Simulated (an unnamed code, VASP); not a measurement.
## CaF2 (Fluorite) in two plane-wave programs

One calculation is typed for both programs; each brings its own data sets and cutoff. How far apart do they land?

Main program and level: unnamed code; plane waves, with VASP 6.6.1 beside it; relaxation of cell and atoms at PBEsol and zone-centre phonons at PBEsol.

## (1) The starting structure

It takes space group Fm-3m (No. 225, cubic). The conventional cell has a = 5.462 Å, b = 5.462 Å, c = 5.462 Å, α = 90.00°, β = 90.00°, γ = 90.00°. Nearest to Ca lie 8 F at 2.37 Å. Nearest to F lie 4 Ca at 2.37 Å. Farther neighbours and most contacts between anions are not listed.

As a file:

```cif
data_structure
_symmetry_space_group_name_H-M 'P 1'
_symmetry_Int_Tables_number 1
_cell_length_a 3.8622
_cell_length_b 3.8622
_cell_length_c 3.8622
_cell_angle_alpha 60.000
_cell_angle_beta 60.000
_cell_angle_gamma 60.000
_cell_volume 40.74
loop_
_atom_site_label
_atom_site_type_symbol
_atom_site_fract_x
_atom_site_fract_y
_atom_site_fract_z
_atom_site_occupancy
Ca1 Ca 0.00000 0.00000 0.00000 1
F2 F 0.75000 0.75000 0.75000 1
F3 F 0.25000 0.25000 0.25000 1
```

## (2) the unnamed code: relaxation of cell and atoms, PBEsol

The unnamed code runs on its default PAW (the set named soft_2) files.

The relaxed volume is the usual yardstick between codes: its relative difference is about their pressure difference at one cell divided by the bulk modulus.

input.yaml

```yaml
crystal:
  lattice:
    - [0.0, 2.731, 2.731]
    - [2.731, 0.0, 2.731]
    - [2.731, 2.731, 0.0]
  atoms:
    - { symbol: Ca, position: [0.0, 0.0, 0.0] }
    - { symbol: F, position: [0.75, 0.75, 0.75] }
    - { symbol: F, position: [0.25, 0.25, 0.25] }
hamiltonian:
  xc: pbesol
  pseudopotentials: { kind: paw }
kpoints:
  mp_grid: { grid: [10, 10, 10] }
scf:
  occupations: { method: gaussian, width: 0.03 }
relax:
  f_tol: 0.01
  max_steps: 60
  cell: { stress_tol: 0.05 }
output:
  forces: true
  stress: true
```

The run is started by

```console
> dft run input.yaml --threads 4 --pin off --max-ram 9216MiB --backend cpu --events-out ev --progress --plain --runs-dir out
```

Numbers of over 12 decimals in the logs are rounded to 6 here.

Output:

```text
Engine: dft, aarch64-unknown-linux-gnu
Pseudopotentials: kind: paw
Pseudopotential: Ca, paw, valence charge 10, recommended cutoff 420 eV (normal), Ca.paw
Pseudopotential: F, paw, valence charge 7, recommended cutoff 420 eV (normal), F.paw
Functional definition: PBEsol
  exchange = pbesol_x
  correlation = pbesol_c
Crystal: 3 atoms, lattice volume = 40.738 Å³
Basis set: ecut = 420 eV, 821 PW (Γ), exchange–correlation on 54×54×54 points (8 copies of the dense FFT grid, shifted against one another)
Bands: 16, of which v1, the nominal top of the filled ones, is band 12 counted from 1 (11 counted from 0)
Symmetry: 48 space group operations
Space group: Fm-3m (ITA 225), of the structure as read, at distance tolerance 3.4e-5 Å
k-points: 47 of 1000
Non-local potential: Ca, projectors of the file, l = 0: 3, l = 1: 2, l = 2: 2
Non-local potential: F, projectors of the file, l = 0: 2, l = 1: 2, l = 2: 1
PAW form: soft (Blöchl's): semilocal exchange-correlation on the pseudo side does not see the compensation charge
PAW frozen core: Ca, regenerated for the run's functional, and the local potential with it (the file was generated under x = pbe(κ = 0.804, μ = 0.219515), c = pbe(β = 0.066725))
PAW frozen core: F, regenerated for the run's functional, and the local potential with it (the file was generated under x = pbe(κ = 0.804, μ = 0.219515), c = pbe(β = 0.066725))
PAW one-centre angular grid: Ca, 110 points (default); XC on 64 Gauss nodes
PAW one-centre angular grid: F, 110 points (default); XC on 64 Gauss nodes
Initial density: superposition of atomic densities (neutral atoms: chi_scale 0, normalization atom), corrected by the library's trained network
Initial wavefunctions: pseudopotential atomic-orbital guess
Functional: x = pbesol(κ = 0.804, μ = 0.123457), c = pbesol(β = 0.046)
SCF iter   1: F=—  HF=-3400.897109 eV  |F-HF|=—  |Δ(HF+E_count)|=         —  Δρ=1.36e-2  dr2=4.70e-2  ethr=1.77e-3  ⟨swp⟩=6.7  Hψ=4672  notcnv=0
preconditioner: auto → none  [insulator: Δε(μ)=6.947 eV  Ē_g=18.213 eV  σ=0.030 eV  W_gap=1.00  n_scr=14 (ndim 8)  ℏωp=27.3 eV  f_vac=0.118  D(μ)=0.00/eV (n_scr^D=0)  ε∞_Penn≈3.2]
SCF iter   2: F=—  HF=-3400.884339 eV  |F-HF|=—  |Δ(HF+E_count)|=   1.28e-2  Δρ=5.95e-3  dr2=7.89e-3  ethr=1.96e-4  ⟨swp⟩=2.0  Hψ=1829  notcnv=0
SCF iter   3: F=—  HF=-3400.881942 eV  |F-HF|=—  |Δ(HF+E_count)|=   2.40e-3  Δρ=7.65e-4  dr2=1.65e-4  ethr=3.29e-5  ⟨swp⟩=2.1  Hψ=1278  notcnv=0
SCF iter   4: F=—  HF=-3400.881962 eV  |F-HF|=—  |Δ(HF+E_count)|=   2.01e-5  Δρ=2.64e-4  dr2=8.12e-6  ethr=6.87e-7  ⟨swp⟩=2.8  Hψ=1307  notcnv=0
SCF iter   5: F=—  HF=-3400.881825 eV  |F-HF|=—  |Δ(HF+E_count)|=   1.37e-4  Δρ=4.30e-5  dr2=5.57e-7  ethr=3.38e-8  ⟨swp⟩=2.0  Hψ=1175  notcnv=0
SCF iter   6: F=-3400.881825 eV  HF=-3400.881825 eV  |F-HF|=1.78e-9  |Δ(HF+E_count)|=   3.58e-8  Δρ=5.71e-6  dr2=8.12e-9  ethr=4.17e-10  ⟨swp⟩=4.0  Hψ=2531  notcnv=0
SCF 1 converged in 6 iterations: F = -3400.881825 eV  dr2 = 8.12e-9
  greatest PAW one-centre occupation: 0.996 electrons in one spin orbital (limit 2), on the Ca atom at site 0 (counted from 0), in its partial waves of l = 0
relax step   1: F+E_penalty+E_count = -3400.88182532 eV  Δ(F+E_penalty+E_count) = +0.000e0 eV  max|allowed force component| = 7.324e-18 eV/Å  Δτ_max = 0.0000 Å  P = -1.877 GPa  Ω = 40.738 Å³  (6 SCF iters, dr2 threshold 1.00e-7 eV, accepted)
[...]
relax step   2: F+E_penalty+E_count = -3400.88976500 eV  Δ(F+E_penalty+E_count) = -7.940e-3 eV  max|allowed force component| = 1.850e-17 eV/Å  Δτ_max = 0.0000 Å  P = -0.222 GPa  Ω = 39.987 Å³  energy of the carried Pulay correction = +2.965e-3 eV  (6 SCF iters, dr2 threshold 3.00e-7 eV, accepted)
[...]
relax step   3: F+E_penalty+E_count = -3400.89022637 eV  Δ(F+E_penalty+E_count) = -4.614e-4 eV  max|allowed force component| = 2.390e-17 eV/Å  Δτ_max = 0.0000 Å  P = +0.007 GPa  Ω = 39.888 Å³  energy of the carried Pulay correction = +3.360e-3 eV  (4 SCF iters, dr2 threshold 1.24e-7 eV, accepted)
[...]
relax step   4: F+E_penalty+E_count = -3400.88720471 eV  Δ(F+E_penalty+E_count) = +3.022e-3 eV  max|allowed force component| = 2.467e-17 eV/Å  Δτ_max = 0.0000 Å  P = -0.154 GPa  Ω = 39.888 Å³  stress off target by 1.54e-1 GPa  SCF on the basis re-selected at this cell (its energy is not comparable with the rows above)  (6 SCF iters)
[...]
relax step   5: F+E_penalty+E_count = -3400.88750332 eV  Δ(F+E_penalty+E_count) = -2.986e-4 eV  max|allowed force component| = 2.159e-17 eV/Å  Δτ_max = 0.0000 Å  P = -0.003 GPa  Ω = 39.821 Å³  energy of the carried Pulay correction = +2.658e-4 eV  (4 SCF iters, dr2 threshold 5.97e-8 eV, accepted)
[...]
relax step   6: F+E_penalty+E_count = -3400.88730293 eV  Δ(F+E_penalty+E_count) = +2.004e-4 eV  max|allowed force component| = 2.698e-17 eV/Å  Δτ_max = 0.0000 Å  P = -0.010 GPa  Ω = 39.821 Å³  stress off target by 1.05e-2 GPa  SCF on the basis re-selected at this cell (its energy is not comparable with the rows above)  (5 SCF iters)
basis re-selected at this cell: Δ(F+E_penalty+E_count) = +2.004e-4 eV, ΔP = -0.008 GPa vs the last step (what re-selecting the basis moved, of the pressure what is left beyond the Pulay correction that the steps carried, after the strain that the cell walked since its last selection, with what the two solves' SCF thresholds leave and, on support functions, any second-order correction that the steps lacked; it is no m [...]
SCF converged after 5 iterations
Free energy (F): -3400.887303 eV
Harris-Foulkes:  -3400.887303 eV  (|F-HF|=1.50e-11)
Internal energy: -3400.887303 eV  (E = F + TS)
E sigma→0 (E₀):  -3400.887303 eV
Fermi energy:    7.055837 eV
--- Per-component energies (eV) ---
  E_band       = -182.188468
  E_kinetic    = 692.656720
  E_local      = -1766.887212  (includes V_loc(G=0)·N_el)
  E_nonlocal   = 211.944327
  E_hartree    = 626.084561
  E_xc         = -294.797174
  E_vxc        = -375.420555  (∫ρ·V_xc dr)
  E_paw        = -1224.271641  (= ΣΔE_a)
  E_vpaw       = -196.654875  (= ΣTr[D̂ρ^β])
  E_aug_tail   = 0.004047  (compensation charges beyond the density's cutoff)
  E_ewald      = -1645.824612
  E_core_change = 0.203680  (= ΣΔE_core)
  E_smearing   = -0.000000  (= −TS)
  E_closure    = 0.000000  (closes the sum)
  Σ components = -3400.887303   (vs F -3400.887303, Δ=0.00e0)
--- Forces (eV/Å), atoms counted from 1 ---
  atom   1  Ca    -0.00000000     0.00000000     0.00000000
  atom   2  F      0.00000000     0.00000000     0.00000000
  atom   3  F     -0.00000000    -0.00000000    -0.00000000
  max |Σ_I F_I| component: 9.25e-18 eV/Å
--- Stress (GPa, compression-positive) ---
       -0.010458      -0.000000      -0.000000
       -0.000000      -0.010458      -0.000000
       -0.000000      -0.000000      -0.010458
  P = ⅓ Tr σ = -0.0105 GPa (-0.105 kbar)
--- Relaxed structure (4 steps of the walk, 4 accepted, 2 SCFs on fresh bases) ---
  F+E_penalty+E_count = -3400.88730293 eV   max|allowed force component| = 2.698e-17 eV/Å   (the final SCF, on the basis selected at the relaxed cell)
  cell:  # Å, volume = 39.8212 Å³
    - [0, 2.710367, 2.710367]
    - [2.710367, 0, 2.710367]
    - [2.710367, 2.710367, 0]
  atoms:
    - { symbol: Ca, position: [0, 0, 0] }
    - { symbol: F, position: [0.750000, 0.750000, 0.750000] }
    - { symbol: F, position: [0.25, 0.25, 0.25] }
```

Wall time 2.2 s (4 threads of Arm Neoverse V2, shared host); peak memory 0.32 GiB; 7.3 s of CPU time.

## (3) VASP: relaxation of cell and atoms, PBEsol

The same cell, functional, mesh and smearing now go to VASP, with its own data sets and cutoff.

Lines of VASP's logs that name or quote its potential files are left out.

INCAR

```
SYSTEM = CaF2
PREC = Accurate
ENCUT = 520
EDIFF = 1E-07
NELM = 100
ISMEAR = 0
SIGMA = 0.03
LREAL = .FALSE.
ALGO = Normal
GGA = PS
NBANDS = 18
LORBIT = 11
LWAVE = .FALSE.
LCHARG = .FALSE.
KPAR = 4
IBRION = 2
NSW = 50
ISIF = 3
EDIFFG = -0.002
```

POSCAR

```
CaF2
1.0
    0.0000000000      2.7310000000      2.7310000000
    2.7310000000      0.0000000000      2.7310000000
    2.7310000000      2.7310000000      0.0000000000
Ca F
1 2
Direct
    0.0000000000      0.0000000000      0.0000000000
    0.7500000000      0.7500000000      0.7500000000
    0.2500000000      0.2500000000      0.2500000000
```

KPOINTS

```
Automatic mesh
0
Gamma
10 10 10
0 0 0
```

The projector-augmented-wave data sets are Ca_sv and F (PBE family, release 64).

The run is started by

```console
> mpirun -np 4 vasp_std
```

Output:

```text
[banner, memory and clock lines left out]
running    4 mpi-ranks, on    1 nodes
 distrk:  each k-point on    1 cores,    4 groups
 distr:  one band on    1 cores,    1 groups

 POSCAR found type information on POSCAR CaF
 POSCAR found :  2 types and       3 ions
|                                                                             |
|               ----> ADVICE to this user running VASP <----                  |
|                                                                             |
|     You enforced a specific xc type in the INCAR file but a different       |
|     [... a line on the potential file left out ...]
|     I HOPE YOU KNOW WHAT YOU ARE DOING!                                     |
|                                                                             |

 LDA part: xc-table for (Slater+PW92), standard interpolation
 POSCAR, INCAR and KPOINTS ok, starting setup
 FFT: planning ... GRIDC
 FFT: planning ... GRID_SOFT
 FFT: planning ... GRID
 WAVECAR not read
 entering main loop
       N       E                     dE             d eps       ncg     rms          rms(c)
DAV:   1     0.216027589888E+03    0.21603E+03   -0.13827E+04  1692   0.136E+03
DAV:   2    -0.838338855726E+01   -0.22441E+03   -0.21960E+03  2090   0.362E+02
DAV:   3    -0.186230608298E+02   -0.10240E+02   -0.10210E+02  1886   0.827E+01
DAV:   4    -0.189810989616E+02   -0.35804E+00   -0.35767E+00  2776   0.120E+01
DAV:   5    -0.189838411989E+02   -0.27422E-02   -0.27421E-02  1938   0.119E+00    0.739E+00
DAV:   6    -0.178959504254E+02    0.10879E+01   -0.48827E+00  1788   0.154E+01    0.306E+00
DAV:   7    -0.178846431173E+02    0.11307E-01   -0.13510E-01  2034   0.346E+00    0.166E+00
DAV:   8    -0.178941366847E+02   -0.94936E-02   -0.32504E-02  2076   0.203E+00    0.178E-01
DAV:   9    -0.178973412403E+02   -0.32046E-02   -0.76585E-03  2174   0.606E-01    0.140E-01
DAV:  10    -0.178980226758E+02   -0.68144E-03   -0.15239E-03  1836   0.327E-01    0.161E-02
DAV:  11    -0.178980313788E+02   -0.87030E-05   -0.42439E-05  2212   0.563E-02    0.668E-03
DAV:  12    -0.178980378686E+02   -0.64898E-05   -0.14065E-05  1912   0.258E-02    0.418E-03
DAV:  13    -0.178980376051E+02    0.26344E-06   -0.25046E-06  2248   0.120E-02    0.270E-03
DAV:  14    -0.178980373297E+02    0.27541E-06   -0.46351E-07  1914   0.658E-03    0.257E-04
DAV:  15    -0.178980373424E+02   -0.12650E-07   -0.20870E-08  1046   0.142E-03
   1 F= -.17898037E+02 E0= -.17898037E+02  d E =-.178980E+02
 curvature:   0.00 expect dE= 0.000E+00 dE for cont linesearch  0.000E+00
 trial: gam= 0.00000 g(F)=  0.101E-48 g(S)=  0.833E-02 ort = 0.000E+00 (trialstep = 0.100E+01)
 search vector abs. value=  0.833E-02
 bond charge predicted
       N       E                     dE             d eps       ncg     rms          rms(c)
DAV:   1    -0.179929151349E+02   -0.94878E-01   -0.20175E+00  1944   0.134E+01    0.232E+00
DAV:   2    -0.179108465689E+02    0.82069E-01   -0.36299E-01  1810   0.466E+00    0.595E-01
DAV:   3    -0.179028393759E+02    0.80072E-02   -0.15673E-02  2464   0.144E+00    0.245E-01
DAV:   4    -0.179017366394E+02    0.11027E-02   -0.80897E-03  2652   0.668E-01    0.833E-02
DAV:   5    -0.179017583511E+02   -0.21712E-04   -0.11399E-04  1858   0.101E-01    0.809E-02
DAV:   6    -0.179020023209E+02   -0.24397E-03   -0.34778E-04  2932   0.101E-01    0.373E-02
DAV:   7    -0.179020143491E+02   -0.12028E-04   -0.38193E-05  2022   0.730E-02    0.136E-02
DAV:   8    -0.179020155327E+02   -0.11836E-05   -0.77429E-06  2450   0.270E-02    0.353E-03
DAV:   9    -0.179020159619E+02   -0.42917E-06   -0.17672E-06  1908   0.108E-02    0.469E-03
DAV:  10    -0.179020161631E+02   -0.20120E-06   -0.90414E-07  1802   0.748E-03    0.389E-04
DAV:  11    -0.179020161907E+02   -0.27621E-07   -0.39273E-09   904   0.753E-04
   2 F= -.17902016E+02 E0= -.17902016E+02  d E =-.397885E-02
 trial-energy change:   -0.003979  1 .order   -0.003928   -0.008328    0.000472
 step:   0.9480(harm=  0.9463)  dis= 0.00000  next Energy=   -17.902028 (dE=-0.399E-02)
 bond charge predicted
       N       E                     dE             d eps       ncg     rms          rms(c)
DAV:   1    -0.179022730574E+02   -0.25689E-03   -0.54604E-03  1950   0.700E-01    0.120E-01
DAV:   2    -0.179020533223E+02    0.21974E-03   -0.97139E-04  1858   0.241E-01    0.310E-02
DAV:   3    -0.179020320328E+02    0.21290E-04   -0.41581E-05  2414   0.747E-02    0.128E-02
DAV:   4    -0.179020287427E+02    0.32901E-05   -0.22627E-05  2634   0.350E-02    0.441E-03
DAV:   5    -0.179020287628E+02   -0.20115E-07   -0.31954E-07  1836   0.532E-03
   3 F= -.17902029E+02 E0= -.17902029E+02  d E =-.399142E-02
 curvature:  -0.47 expect dE=-0.389E-06 dE for cont linesearch -0.389E-06
 trial: gam= 0.00000 g(F)=  0.986E-48 g(S)=  0.822E-06 ort =-0.828E-04 (trialstep = 0.990E+00)
 search vector abs. value=  0.822E-06
 reached required accuracy - stopping structural energy minimisation
```

OUTCAR, selected parts (step 3):

```text
ion  position               nearest neighbor table
   1  0.000  0.000  0.000-   2 2.37   2 2.37   2 2.37   2 2.37   3 2.37   3 2.37   3 2.37   3 2.37

  LATTYP: Found a face centered cubic cell.
 ALAT       =     5.4620000000

 Subroutine GETGRP returns: Found 48 space group operations
 (whereof 48 operations were pure point group operations)

The static configuration has the point symmetry O_h .

 Found     47 irreducible k-points:

   k-points           NKPTS =     47   k-points in BZ     NKDIM =     47   number of bands    NBANDS=     18

   dimension x,y,z NGX =    30 NGY =   30 NGZ =   30
   dimension x,y,z NGXF=    60 NGYF=   60 NGZF=   60

   ENCUT  =  520.0 eV  38.22 Ry    6.18 a.u.   7.18  7.18  7.18*2*pi/ulx,y,z

   NELECT =      24.0000    total number of electrons

 k-points in reciprocal lattice and weights: Automatic mesh
   0.00000000  0.00000000  0.00000000       0.001
   0.10000000  0.00000000  0.00000000       0.008
   0.20000000  0.00000000  0.00000000       0.008
   0.30000000  0.00000000  0.00000000       0.008
   0.40000000  0.00000000  0.00000000       0.008
   0.50000000  0.00000000  0.00000000       0.004
   0.10000000  0.10000000  0.00000000       0.006
   0.20000000  0.10000000  0.00000000       0.024
   0.30000000  0.10000000  0.00000000       0.024
[...]
-0.30000000  0.40000000  0.20000000       0.024
  -0.30000000  0.50000000  0.20000000       0.012

 average (electrostatic) potential at core
       1 -45.4483       2 -76.6887       3 -76.6887

 E-fermi :  -0.8603

 k-point     1 :       0.0000    0.0000    0.0000
  band No.  band energies     occupation
    ...
      8      -3.1874      2.00000
      9      -3.1874      2.00000
     10      -1.2422      2.00000
     11      -1.2422      2.00000
     12      -1.2422      2.00000
     13       6.2205      0.00000
     14       8.2106      0.00000
     15       8.2106      0.00000
     16      10.3943      0.00000
     17      10.3943      0.00000
    ...

 k-point     2 :       0.1000    0.0000    0.0000
  band No.  band energies     occupation
    ...
      8      -3.1396      2.00000
      9      -3.0983      2.00000
     10      -1.3683      2.00000
     11      -1.2908      2.00000
     12      -1.2908      2.00000
     13       6.4882      0.00000
     14       8.2340      0.00000
     15       8.2340      0.00000
     16      10.2886      0.00000
     17      10.3662      0.00000
    ...

 k-point     3 :       0.2000    0.0000    0.0000
  band No.  band energies     occupation
    ...
      8      -3.0079      2.00000
      9      -2.8680      2.00000
     10      -1.6653      2.00000
     11      -1.4215      2.00000
     12      -1.4215      2.00000
     13       7.1568      0.00000
     14       8.2947      0.00000
     15       8.2947      0.00000
     16      10.0692      0.00000
     17      10.2928      0.00000
    ...

  Total        0.0041285      0.0041285      0.0041285      0.0000000      0.0000000     -0.0000000
  in kB        0.1654941      0.1654941      0.1654941      0.0000000      0.0000000     -0.0000000
  external PRESSURE =       0.1654941 kB  Pullay stress =       0.0000000 kB

  energy-cutoff  :      520.00
  volume of cell :       39.97
      direct lattice vectors                 reciprocal lattice vectors
    -0.000000000  2.713701098  2.713701098    -0.184250211  0.184250211  0.184250211
     2.713701098 -0.000000000  2.713701098     0.184250211 -0.184250211  0.184250211
     2.713701098  2.713701098  0.000000000     0.184250211  0.184250211 -0.184250211

 POSITION                                       TOTAL-FORCE (eV/Angst)
 -----------------------------------------------------------------------------------
      0.00000     -0.00000      0.00000         0.000000     -0.000000      0.000000
      4.07055      4.07055      4.07055         0.000000      0.000000     -0.000000
      1.35685      1.35685      1.35685        -0.000000     -0.000000     -0.000000
 -----------------------------------------------------------------------------------
    total drift:                                0.000000     -0.000000      0.000000

  FREE ENERGIE OF THE ION-ELECTRON SYSTEM (eV)
  ---------------------------------------------------
  free  energy   TOTEN  =       -17.9020287628 eV

  energy  without entropy=      -17.9020287628  energy(sigma->0) =      -17.90202876

 reached required accuracy - stopping structural energy minimisation

 total charge
# of ion       s       p       d       tot
------------------------------------------
    1        2.023   5.870   0.229   8.121
    2        1.730   4.378   0.000   6.108
    3        1.730   4.378   0.000   6.108
--------------------------------------------------
tot          5.483  14.626   0.229  20.338

[... 3 further parts left out ...]
```

CONTCAR:

```
CaF2
   1.00000000000000
    -0.0000000000000000    2.7137010984083978    2.7137010984083978
     2.7137010984083978   -0.0000000000000000    2.7137010984083978
     2.7137010984083978    2.7137010984083978    0.0000000000000000
  Ca              F
     1     2
Direct
     0.0000000000000000    0.0000000000000000    0.0000000000000000
     0.7500000000000000    0.7500000000000000    0.7500000000000000
     0.2500000000000000    0.2500000000000000    0.2500000000000000
```

## (4) Comparison

Known differences besides the PAW data sets themselves: both relaxations stop at a tolerance, which leaves soft axes loose, and VASP keeps its plane-wave basis; the cutoff is 420 eV in the unnamed code and 520 eV in VASP; the unnamed code makes its cores anew for this functional, VASP keeps those of its PBE data sets; VASP leaves aspherical gradient terms in its spheres out (LASPH is not set), the unnamed code keeps them; the unnamed code adds a Pulay correction to the stress that steers its cell, VASP none. Total energies have different zeros and are not compared.

Compared:

```
                                         quantity  unnamed  VASP  difference
                                      volume (Å³)   39.82  39.97     -0.37 %
edge a after relaxation, in the typed setting (Å)   3.833  3.838     -0.13 %
```

The walks stopped with -0.01 GPa left in the unnamed code and 0.02 GPa in VASP; each walk ends within a tolerance, so the volume difference is uncertain by about these residues over the bulk modulus, most in soft cells.

[end of part 1 of 2]

[Lines on the potential files, build, host, timing and source positions are cut from VASP's logs without a mark.]

[Logs are printed without paths, hosts, clocks, repeated set-up lines and the standing remarks that a program may print on its own settings, such as how far it seeks lower states.]

[Hosts, paths, dates, database ids (printed as entryN), source tags and the programs' standing remarks are cut or masked in the printed files.]
